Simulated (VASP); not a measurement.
# B2W (P6_3/mmc) in VASP: single point with PBEsol

Aim: the single point of B2W with PBEsol.

All numbers are computed with VASP 6.6.1; they aren't measurements. Logs are shortened: lines on timing, memory, paths and dates and some standing lists are left out, and cuts for length are marked.

## Step 1: The cell of the first run

It takes space group P6_3/mmc (No. 194, hexagonal). Conventional cell: a = 3.000 Å, b = 3.000 Å, c = 13.942 Å, α = 90.00°, β = 90.00°, γ = 120.00°. B (site symmetry 3m) has 3 B at 1.85 Å and 4 W at 2.21 to 2.33 Å within 2.5 Å. B (site symmetry -6m2) has 3 B at 1.73 Å and 6 W at 2.36 Å within 2.4 Å. B (site symmetry -6m2) has 3 B at 1.73 Å and 6 W at 2.36 Å within 2.4 Å. Within 3.2 Å of W (site symmetry 3m) lie 10 B at 2.21 to 2.36 Å and 7 W at 3.00 to 3.19 Å.

## Step 2: Single point, PBEsol

Contents of INCAR:

```
SYSTEM = B2W
PREC = Accurate
ENCUT = 520
EDIFF = 1E-7
ISMEAR = 0
SIGMA = 0.1
LREAL = .False.
LASPH = .True.
NELM = 100
ALGO = Normal
ISIF = 2
LWAVE = .False.
LCHARG = .False.
GGA = PS
NBANDS = 52
```

Contents of KPOINTS:

```
regular mesh
0
Gamma
  12 12 4
  0 0 0
```

Contents of POSCAR:

```
B2W
1.0
    3.0003479733      0.0000000000      0.0000000000
   -1.5001739866      2.5983775651      0.0000000000
    0.0000000000      0.0000000000     13.9415077996
B W
8 4
Direct
    0.3333333333      0.6666666667      0.9766405154
    0.6666666667      0.3333333333      0.4766405154
    0.3333333333      0.6666666667      0.5233594846
    0.6666666667      0.3333333333      0.0233594846
    0.3333333333      0.6666666667      0.7500000000
    0.6666666667      0.3333333333      0.2500000000
    0.0000000000      0.0000000000      0.2500000000
    0.0000000000      0.0000000000      0.7500000000
    0.3333333333      0.6666666667      0.1354842813
    0.6666666667      0.3333333333      0.6354842813
    0.3333333333      0.6666666667      0.3645157187
    0.6666666667      0.3333333333      0.8645157187
```

Potentials or basis: VASP PAW PBE potentials, release 64 (B, W_sv).

On the command line:

```bash
> cat potpaw_PBE.64/B/POTCAR potpaw_PBE.64/W_sv/POTCAR > POTCAR
> mpirun -np 1 vasp_std > vasp.out
```

OUTCAR:

```text
SYSTEM = B2W
   PREC = Accurate
   ENCUT = 520
   EDIFF = 1E-7
   ISMEAR = 0
   LREAL = .False.
   LASPH = .True.
   NELM = 100
   ISIF = 2
   GGA = PS

 ion  position               nearest neighbor table
   1  0.333  0.667  0.977-   4 1.85   4 1.85   4 1.85   9 2.21  12 2.33  12 2.33  12 2.33
   2  0.667  0.333  0.477-   3 1.85   3 1.85   3 1.85  10 2.21  11 2.33  11 2.33  11 2.33
   3  0.333  0.667  0.523-   2 1.85   2 1.85   2 1.85  11 2.21  10 2.33  10 2.33  10 2.33
   4  0.667  0.333  0.023-   1 1.85   1 1.85   1 1.85  12 2.21   9 2.33   9 2.33   9 2.33
   5  0.333  0.667  0.750-   8 1.73   8 1.73   8 1.73  10 2.36  12 2.36  10 2.36  12 2.36  12 2.36
                            10 2.36
   6  0.667  0.333  0.250-   7 1.73   7 1.73   7 1.73  11 2.36   9 2.36  11 2.36   9 2.36  11 2.36
                             9 2.36
   7  0.000  0.000  0.250-   6 1.73   6 1.73   6 1.73  11 2.36   9 2.36   9 2.36  11 2.36   9 2.36
                            11 2.36
   8  0.000  0.000  0.750-   5 1.73   5 1.73   5 1.73  12 2.36  10 2.36  12 2.36  10 2.36  12 2.36
                            10 2.36
   9  0.333  0.667  0.135-   1 2.21   4 2.33   4 2.33   4 2.33   7 2.36   6 2.36   6 2.36   7 2.36
                             7 2.36   6 2.36  11 3.19
  10  0.667  0.333  0.635-   2 2.21   3 2.33   3 2.33   3 2.33   8 2.36   5 2.36   5 2.36   8 2.36
                             8 2.36   5 2.36  12 3.19
  11  0.333  0.667  0.365-   3 2.21   2 2.33   2 2.33   2 2.33   7 2.36   6 2.36   6 2.36   7 2.36
                             7 2.36   6 2.36   9 3.19
  12  0.667  0.333  0.865-   4 2.21   1 2.33   1 2.33   1 2.33   8 2.36   5 2.36   5 2.36   8 2.36
                             8 2.36   5 2.36  10 3.19

  LATTYP: Found a hexagonal cell.
 ALAT       =     3.0003479733
 C/A-ratio  =     4.6466302988

  Lattice vectors:

 A1 = (   3.0003479733,   0.0000000000,   0.0000000000)
 A2 = (  -1.5001739866,   2.5983775651,   0.0000000000)
 A3 = (   0.0000000000,   0.0000000000,  13.9415077996)

Analysis of symmetry for initial positions (statically):
=====================================================================
 Subroutine PRICEL returns:
 Original cell was already a primitive cell.

 Routine SETGRP: Setting up the symmetry group for a
 hexagonal supercell.

 Subroutine GETGRP returns: Found 24 space group operations
 (whereof 12 operations were pure point group operations)
 out of a pool of 24 trial point group operations.

The static configuration has the point symmetry D_3d.
 The point group associated with its full space group is D_6h.

Analysis of symmetry for dynamics (positions and initial velocities):
=====================================================================
 Subroutine PRICEL returns:
 Original cell was already a primitive cell.

 Routine SETGRP: Setting up the symmetry group for a
 hexagonal supercell.

 Subroutine GETGRP returns: Found 24 space group operations
 (whereof 12 operations were pure point group operations)
 out of a pool of 24 trial point group operations.

The dynamic configuration has the point symmetry D_3d.
 The point group associated with its full space group is D_6h.

 Subroutine INISYM returns: Found 24 space group operations
 (whereof 12 operations are pure point group operations),
 and found     1 'primitive' translations

----------------------------------------------------------------------------------------

                                     Primitive cell

  volume of cell :     108.6885

  direct lattice vectors                    reciprocal lattice vectors
     3.000347973  0.000000000  0.000000000     0.333294674  0.192427770  0.000000000
    -1.500173987  2.598377565  0.000000000     0.000000000  0.384855540  0.000000000
     0.000000000  0.000000000 13.941507800     0.000000000  0.000000000  0.071728253

  length of vectors
     3.000347973  3.000347973 13.941507800     0.384855540  0.384855540  0.071728253

  position of ions in fractional coordinates (direct lattice)
     0.333333333  0.666666667  0.976640515
     0.666666667  0.333333333  0.476640515
     0.333333333  0.666666667  0.523359485
     0.666666667  0.333333333  0.023359485
[... 29 lines left out ...]
 Grid dimensions read from file:
 generate k-points for:   12   12    4

 Generating k-lattice:

  Cartesian coordinates                     Fractional coordinates (reciprocal lattice)
     0.027774556  0.016035647  0.000000000     0.083333333  0.000000000  0.000000000
     0.000000000  0.032071295  0.000000000     0.000000000  0.083333333  0.000000000
     0.000000000  0.000000000  0.017932063     0.000000000  0.000000000  0.250000000

  Length of vectors
     0.032071295  0.032071295  0.017932063

  Shift w.r.t. Gamma in fractional coordinates (k-lattice)
     0.000000000  0.000000000  0.000000000

 Subroutine IBZKPT returns following result:
 ===========================================

 Found     57 irreducible k-points:

 Following reciprocal coordinates:
            Coordinates               Weight
  0.000000  0.000000  0.000000      1.000000
  0.083333 -0.000000  0.000000      6.000000
  0.166667 -0.000000  0.000000      6.000000
  0.250000 -0.000000  0.000000      6.000000
  0.333333 -0.000000  0.000000      6.000000
  0.416667  0.000000  0.000000      6.000000
[... 16 lines left out ...]
  0.250000 -0.000000  0.250000     12.000000
  0.333333 -0.000000  0.250000     12.000000
 [... further k-points ...]
   k-points           NKPTS =     57   k-points in BZ     NKDIM =     57   number of bands    NBANDS=     52
   number of dos      NEDOS =    301   number of ions     NIONS =     12
   total plane-waves  NPLWV =  62208
   dimension x,y,z NGX =    24 NGY =   24 NGZ =  108
   dimension x,y,z NGXF=    48 NGYF=   48 NGZF=  216
   ions per type =               8   4
   NGX,Y,Z   is equivalent  to a cutoff of  13.30, 13.30, 12.88 a.u.
   NGXF,Y,Z  is equivalent  to a cutoff of  26.60, 26.60, 25.76 a.u.
 SYSTEM =  B2W
   PREC   = accura    normal or accurate (medium, high low for compatibility)
   ISTART =      0    job   : 0-new  1-cont  2-samecut
   ICHARG =      2    charge: 1-file 2-atom 10-const
   ISPIN  =      1    spin polarized calculation?
   LNONCOLLINEAR =      F non collinear calculations
   LSORBIT =      F    spin-orbit coupling
   LASPH  =      T    aspherical Exc in radial PAW
   ENCUT  =  520.0 eV  38.22 Ry    6.18 a.u.   5.58  5.58 25.92*2*pi/ulx,y,z
   NELM   =    100;   NELMIN=  2; NELMDL= -5     # of ELM steps
   EDIFF  = 0.1E-06   stopping-criterion for ELM
   LREAL  =      F    real-space projection
   EDIFFG = 0.1E-05   stopping-criterion for IOM
   NSW    =      0    number of steps for IOM
   IBRION =     -1    ionic relax: 0-MD 1-quasi-New 2-CG
   NFREE  =      0    steps in history (QN), initial steepest desc. (CG)
   ISIF   =      2    stress and relaxation
   ISYM   =      2    0-nonsym 1-usesym 2-fastsym
   POTIM  = 0.5000    time-step for ionic-motion
   TEBEG  =    0.0;   TEEND  =   0.0 temperature during run
   PSTRESS=    0.0 pullay stress
   NELECT =      80.0000    total number of electrons
   NUPDOWN=      -1.0000    fix difference up-down
   EMIN   =  10.00;   EMAX   =-10.00  energy-range for DOS
   EFERMI =   0.00;   METHOD = LEGACY
   ISMEAR =     0;   SIGMA  =   0.10  broadening in eV -4-tet -1-fermi 0-gaus
   EFERMI_NEDOS =   21; number of points for ismear=-14 and -15
   IALGO  =     38    algorithm
   IMIX   =      4    mixing-type and parameters
     AMIX     =   0.40;   BMIX     =  1.00
     AMIX_MAG =   1.60;   BMIX_MAG =  1.00
  volume/ion in A,a.u.               =       9.06        61.12
  Fermi-wavevector in a.u.,A,eV,Ry     =   1.478122  2.793246 29.726616  2.184845
  Thomas-Fermi vector in A             =   2.592442
   LORBIT       =      0    0 simple, 1 ext, 2 COOP (PROOUT), +10 PAW based schemes
   GGA     = PS    functional components
   LHFCALC =     F    Hartree Fock is set to
   AEXX    =    0.0000 exact exchange contribution
   IVDW    =     0    specifies the selected vdW correction
   LEPSILON=     F    determine dielectric tensor
   LRPA    =     F    only Hartree local field effects (RPA)
 non-spin polarized calculation
 Gauss-broadening in eV      SIGMA  =   0.10
  energy-cutoff  :      520.00
  volume of cell :      108.69
 maximum number of plane-waves:      2991
 NGX is ok and might be reduce to    24
   NGX = 11   NGY = 11   NGZ = 51

 number of electron      79.9999993 magnetization

 Free energy of the ion-electron system (eV)
  ---------------------------------------------------
  ext. energy  EPLUGINS =         0.00000000
  ---------------------------------------------------
  free energy    TOTEN  =      -116.07165783 eV

  energy without entropy =     -116.05999266  energy(sigma->0) =     -116.06582524

 E-fermi :  11.0295     XC(G=0): -13.4377

 val. band max:       10.9915117450   @ k =   0.3333   0.3333   0.5000
 cond. band min:      11.0609551067   @ k =   0.2500  -0.0000   0.0000
 fundamental gap:      0.0694433616
 Fermi energy:        11.0294790648

 k-point     1 :       0.0000    0.0000    0.0000
  band No.  band energies     occupation
      1     -63.5639      2.00000
      2     -63.5637      2.00000
      3     -63.5591      2.00000
      4     -63.5590      2.00000
      5     -28.1038      2.00000
      6     -28.0872      2.00000
[... 1309 lines left out ...]
     51      14.8827      0.00000
     52      15.7178      0.00000

 [... further k-points ...]

------------------------ aborting loop because EDIFF is reached ----------------------------------------

  FORCE on cell =-STRESS in cart. coord.  units (eV):
  Direction    XX          YY          ZZ          XY          YZ          ZX
  --------------------------------------------------------------------------------------
  -------------------------------------------------------------------------------------
  Total        0.4997659      0.4997659      0.5291140      0.0000000      0.0000000      0.0000000
  in kB        7.3670492      7.3670492      7.7996692      0.0000000      0.0000000      0.0000000
  external PRESSURE =       7.5112559 kB  Pullay stress =       0.0000000 kB

 VOLUME and BASIS-vectors are now :
 -----------------------------------------------------------------------------
  energy-cutoff  :      520.00
  volume of cell :      108.69
      direct lattice vectors                 reciprocal lattice vectors
     3.000347973  0.000000000  0.000000000     0.333294674  0.192427770  0.000000000
    -1.500173987  2.598377565  0.000000000     0.000000000  0.384855540  0.000000000
     0.000000000  0.000000000 13.941507800     0.000000000  0.000000000  0.071728253

 POSITION                                       TOTAL-FORCE (eV/Angst)
 -----------------------------------------------------------------------------------
     -0.00000      1.73225     13.61584        -0.000000     -0.000000     -0.002115
      1.50017      0.86613      6.64509        -0.000000      0.000000     -0.002115
     -0.00000      1.73225      7.29642        -0.000000     -0.000000      0.002115
      1.50017      0.86613      0.32567         0.000000     -0.000000      0.002115
     -0.00000      1.73225     10.45613        -0.000000      0.000000      0.000000
      1.50017      0.86613      3.48538         0.000000      0.000000      0.000000
      0.00000      0.00000      3.48538        -0.000000     -0.000000      0.000000
      0.00000      0.00000     10.45613         0.000000     -0.000000      0.000000
     -0.00000      1.73225      1.88886         0.000000     -0.000000     -0.024873
      1.50017      0.86613      8.85961        -0.000000     -0.000000     -0.024873
     -0.00000      1.73225      5.08190         0.000000      0.000000      0.024873
      1.50017      0.86613     12.05265        -0.000000     -0.000000      0.024873
 -----------------------------------------------------------------------------------
    total drift:                               -0.000000      0.000000     -0.000000

  FREE ENERGIE OF THE ION-ELECTRON SYSTEM (eV)
  ---------------------------------------------------
  free  energy   TOTEN  =      -116.0716578295 eV

  energy  without entropy=     -116.0599926565  energy(sigma->0) =     -116.06582524
```

Run time: 8.7 min. Hardware: 1 thread of AMD EPYC 7R13, shared host; peak memory 0.36 GiB.

Results:

- Free energy: -116.0717 eV
- Pressure: 0.8 GPa
- Largest force: 0.025 eV/Å
- Band gap on the k mesh: zero (bands 40 and 41 overlap by 2.24 eV)

Forces on the atoms (eV/Å):
```
B    0.000  0.000 -0.002
B    0.000  0.000 -0.002
B    0.000  0.000  0.002
B    0.000  0.000  0.002
B    0.000  0.000  0.000
B    0.000  0.000  0.000
B    0.000  0.000  0.000
B    0.000  0.000  0.000
W    0.000  0.000 -0.025
W    0.000  0.000 -0.025
W    0.000  0.000  0.025
W    0.000  0.000  0.025
```

Levels at points of the mesh, in eV from the Fermi level:
```csv
k point,band 36,band 37,band 38,band 39,band 40,band 41,band 42,band 43,band 44,band 45
"(0.00, 0.00, 0.00)",-2.01,-1.83,-1.55,-1.55,-1.47,-0.73,-0.73,0.40,0.40,0.73
"(0.50, 0.00, 0.00)",-3.00,-2.91,-2.87,-0.40,1.41,1.96,2.18,2.40,2.70,2.75
"(0.00, 0.00, 0.50)",-1.74,-1.74,-1.74,-1.65,-1.65,-0.37,-0.37,-0.37,-0.37,1.01
"(0.50, 0.00, 0.50)",-3.24,-2.95,-2.95,0.47,0.47,1.75,1.75,2.70,2.70,2.91
```

Caveat: the PAW data sets were made with another functional, which shifts forces and pressure a little; spin-orbit coupling is left out, which moves the levels of the heavy elements.
